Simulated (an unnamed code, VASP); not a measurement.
# Cross-check of CoO between VASP and the unnamed code, part 3 of 3

Wanted: the spread between two codes on one cell, functional and k mesh. The cell is taken from a series of runs on this material, whose earlier steps may have relaxed, scaled, displaced or heated it; both programs get it as it stands.

VASP 6.6.1 and the unnamed code.

So far. Step 6 (VASP: single point, PBEsol, DFT+U, pair 2): The run ends at a pressure of -10.58 GPa, with forces up to 0.10 eV/Å.

## 8. The unnamed code: single point, PBEsol, DFT+U, pair 3

Level of this step: the unnamed code beside VASP: Kohn-Sham DFT, plane waves, PBEsol, DFT+U (unnamed code).

With cell and atoms fixed, the geometry can't cause a difference; cores, projectors, grids and the points listed under the comparison can.

The cell is taken from a series of runs on this material, whose earlier steps may have relaxed, scaled, displaced or heated it; both programs get it as it stands.

File input.yaml:

```yaml
crystal:
  lattice:
    - [0.0, 2.1315, 2.1315]
    - [0.0, 2.1315, -2.1315]
    - [-6.3945, -2.1315, 0.0]
  atoms:
    - { symbol: Co, position: [0.0, 0.0, 0.0], spin: 3.0 }
    - { symbol: Co, position: [0.333333333, 0.333333333, 0.666666667], spin: 3.0 }
    - { symbol: Co, position: [0.666666667, 0.666666667, 0.333333333], spin: 3.0 }
    - { symbol: O, position: [0.833333333, 0.833333333, 0.666666667] }
    - { symbol: O, position: [0.166666667, 0.166666667, 0.333333333] }
    - { symbol: O, position: [0.5, 0.5, 0.0] }
magnetization:
  spin_polarized: true
kpoints:
  mp_grid: { grid: [8, 8, 8] }
hamiltonian:
  xc: pbesol
  hubbard:
    sites:
      - { species: Co, l: d, u_eff: 2.31 }
      - { site: 0, l: d, u_eff: 2.31, starting_ns: [{ spin: up, occupation_matrix: co1_major }, { spin: down, occupation_matrix: co1_minor }] }
      - { site: 1, l: d, u_eff: 2.31, starting_ns: [{ spin: up, occupation_matrix: co1_major }, { spin: down, occupation_matrix: co1_minor }] }
      - { site: 2, l: d, u_eff: 2.31, starting_ns: [{ spin: up, occupation_matrix: co1_major }, { spin: down, occupation_matrix: co1_minor }] }
    projectors: ortho-atomic
    occupation_matrices:
      co1_major:
        matrix:
          - [0.996, 0.0, 0.0, 0.0, 0.0]
          - [0.0, 0.998, 0.0, 0.0, 0.0]
          - [0.0, 0.0, 0.998, 0.0, 0.0]
          - [0.0, 0.0, 0.0, 0.996, 0.0]
          - [0.0, 0.0, 0.0, 0.0, 0.998]
      co1_minor:
        matrix:
          - [0.189, -0.062, -0.062, 0.0, -0.125]
          - [-0.062, 0.659, -0.293, -0.108, 0.293]
          - [-0.062, -0.293, 0.659, 0.108, 0.293]
          - [0.0, -0.108, 0.108, 0.189, 0.0]
          - [-0.125, 0.293, 0.293, 0.0, 0.659]
scf:
  occupations: { method: fermi_dirac, width: 0.05 }
output:
  eigenvalues: true
```

Launch:

```bash
> dft run input.yaml --threads 4 --pin off --max-ram 8192MiB --backend cpu --events-out ev --progress --plain --runs-dir out
```

Numbers of over 12 decimals in the logs are rounded to 6 here.

The log of the run:

```text
[...]
Crystal: 6 atoms, lattice volume = 58.104 Å³
Basis set: ecut = 420 eV, 1097 PW (Γ)
Bands: 47, of which v1, the nominal top of the filled ones, is band 35 counted from 1 (34 counted from 0)
Symmetry: 6 space group operations
k-points: 260 of 512
[...]
Starting moments: Σ|m| = 9 μB on 3 of 6 sites
[...]
k-point 1 ↑: bands = [... 31 lower, 10.7048, 10.7815, 10.8579, 10.8665, 10.8752, 11.0678, 11.0787, 11.2929, ... 8 higher]
  k-point 2 ↑: bands = [... 31 lower, 10.4542, 10.8525, 10.9269, 10.9689, 10.9789, 10.9867, 11.1619, 11.3344, ... 8 higher]
  k-point 259 ↓: bands = [... 31 lower, 14.7934, 14.7934, 15.0285, 15.2789, 15.2789, 15.4003, 15.7939, 15.7939, ... 8 higher]
Occupation matrices written to <dir>
[key lines of the parts left out:]
SCF converged after 11 iterations
Magnetization: 8.9998 μB (38.9999 up, 30.0001 down)
Free energy (F): -16954.721847 eV
Fermi energy:    13.752548 eV
```

Elapsed: 22 s, on 4 threads of Arm Neoverse V2, shared host; peak memory 1.3 GiB.

## 9. VASP: single point, PBEsol, DFT+U, pair 3

The same cell, functional, mesh and smearing now go to VASP, with its own data sets.

File INCAR:

```
SYSTEM = CoO
PREC = Accurate
ENCUT = 520
EDIFF = 1E-06
NELM = 200
ISMEAR = -1
SIGMA = 0.05
LREAL = .FALSE.
ALGO = Normal
GGA = PS
NBANDS = 36
ISPIN = 2
MAGMOM = 2.57 2.57 2.57 0.27 0.27 0.27
LDAU = .TRUE.
LDAUTYPE = 2
LDAUL = 2 -1
LDAUU = 2.31 0
LDAUJ = 0 0
LDAUPRINT = 1
LASPH = .TRUE.
LMAXMIX = 4
LORBIT = 11
LWAVE = .FALSE.
LCHARG = .FALSE.
ISIF = 2
GGA_COMPAT = .FALSE.
KPAR = 2
```

File POSCAR:

```
CoO
1.0
    0.0000000000      2.1315000000      2.1315000000
    0.0000000000      2.1315000000     -2.1315000000
   -6.3945000000     -2.1315000000      0.0000000000
Co O
3 3
Direct
    0.0000000000      0.0000000000      0.0000000000
    0.3333333333      0.3333333333      0.6666666667
    0.6666666667      0.6666666667      0.3333333333
    0.8333333333      0.8333333333      0.6666666667
    0.1666666667      0.1666666667      0.3333333333
    0.5000000000      0.5000000000      0.0000000000
```

File KPOINTS:

```
Automatic mesh
0
Gamma
8 8 8
0 0 0
```

Potentials, in the order of the species: Co and O (PBE family, release 64).

Launch:

```bash
> mpirun -np 2 vasp_std
```

The log of the run:

```text
[... set-up lines as in an earlier step ...]
 entering main loop
       N       E                     dE             d eps       ncg     rms          rms(c)
DAV:   1     0.425899545848E+03    0.42590E+03   -0.20182E+04  8568   0.154E+03
DAV:   2     0.121819404795E+02   -0.41372E+03   -0.37394E+03  8700   0.368E+02
DAV:   3    -0.424412619553E+02   -0.54623E+02   -0.50957E+02  9276   0.147E+02
DAV:   4    -0.442341726229E+02   -0.17929E+01   -0.17752E+01  9896   0.281E+01
[...]
DAV:  21    -0.380768435697E+02    0.37738E-05   -0.79607E-06  6700   0.261E-02    0.110E-02
DAV:  22    -0.380768420154E+02    0.15544E-05   -0.31076E-05  6812   0.266E-02    0.719E-03
DAV:  23    -0.380768415203E+02    0.49510E-06   -0.68179E-06  4888   0.176E-02
   1 F= -.38076842E+02 E0= -.38025902E+02  d E =-.101878E+00  mag=     8.9953
```

From OUTCAR (step 9):

```text
  Total       -3.9711547     -3.9762538     -3.9762538      0.0000000      0.0000000     -0.0000000
  in kB     -109.5015161   -109.6421178   -109.6421178      0.0000000      0.0000000     -0.0000000
  external PRESSURE =    -109.5952506 kB  Pullay stress =       0.0000000 kB

 POSITION                                       TOTAL-FORCE (eV/Angst)
 -----------------------------------------------------------------------------------
      0.00000      0.00000      0.00000         0.000000     -0.000000      0.000000
     -4.26300     -0.00000      0.00000         0.000000      0.000000      0.000000
     -2.13150      2.13150      0.00000        -0.000000      0.000000     -0.000000
     -4.26300      2.13150      0.00000         0.000000     -0.000000      0.000000
     -2.13150      0.00000      0.00000         0.000000     -0.000000     -0.000000
      0.00000      2.13150      0.00000         0.000000     -0.000000     -0.000000
 -----------------------------------------------------------------------------------
    total drift:                                0.000000      0.000000      0.000000

  FREE ENERGIE OF THE ION-ELECTRON SYSTEM (eV)
  ---------------------------------------------------
  free  energy   TOTEN  =       -38.0768415203 eV

  energy  without entropy=      -37.9749632474  energy(sigma->0) =      -38.02590238

 magnetization (x)
# of ion       s       p       d       tot
------------------------------------------
    1        0.020   0.017   2.655   2.692
    2        0.020   0.017   2.655   2.692
    3        0.020   0.017   2.655   2.692
    4        0.026   0.254   0.000   0.280
    5        0.026   0.254   0.000   0.280
    6        0.026   0.254   0.000   0.280
--------------------------------------------------
tot          0.136   0.814   7.964   8.914

[... 3 further parts left out ...]
[key lines of the parts left out:]
E-fermi :   7.4329
```

The run ends at a pressure of -10.96 GPa.

## 10. Comparison

What differs besides the data sets and the points named for the pairs above, as far as they apply: the data sets hold 69 valence electrons in the unnamed code (on its default PAW (the set named soft_2) files) and 45 in VASP. Total energies have different zeros and are not compared.

Compared:

```
          quantity  unnamed  VASP  difference
 total moment (μB)    9.00  9.00        0.00
moment on Co1 (μB)    2.57  2.69       -0.12
moment on Co2 (μB)    2.57  2.69       -0.12
moment on Co3 (μB)    2.57  2.69       -0.12
 moment on O4 (μB)    0.27  0.28       -0.01
 moment on O5 (μB)    0.27  0.28       -0.01
 moment on O6 (μB)    0.27  0.28       -0.01
```

## 11. What came out

```yaml
difference_in_total_moment_single_point_pbesol_dft_u_pair_1: 0.0036 μB
difference_in_total_moment_single_point_pbesol_dft_u_pair_2: -0.024 μB
difference_in_total_moment_single_point_pbesol_dft_u_pair_3: 0.0045 μB
```

The difference in total moment is 0.0036 μB (single point, PBEsol, DFT+U, pair 1). The data sets hold unlike numbers of valence electrons (69 in the unnamed code and 45 in VASP), so part of the differences may come from the potentials. Pairs 1 and 2 hold one cell, so they aren't independent. How closely two codes agree says nothing of how well the functional describes the real material.

[Lines on the potential files, build, host, timing and source positions are cut from VASP's logs without a mark.]

[Logs are printed without paths, hosts, clocks, repeated set-up lines and the standing remarks that a program may print on its own settings, such as how far it seeks lower states.]

[Hosts, paths, dates, database ids (printed as entryN), source tags and the programs' standing remarks are cut or masked in the printed files.]

[VASP runs that did not converge can be left out without a line of their own.]
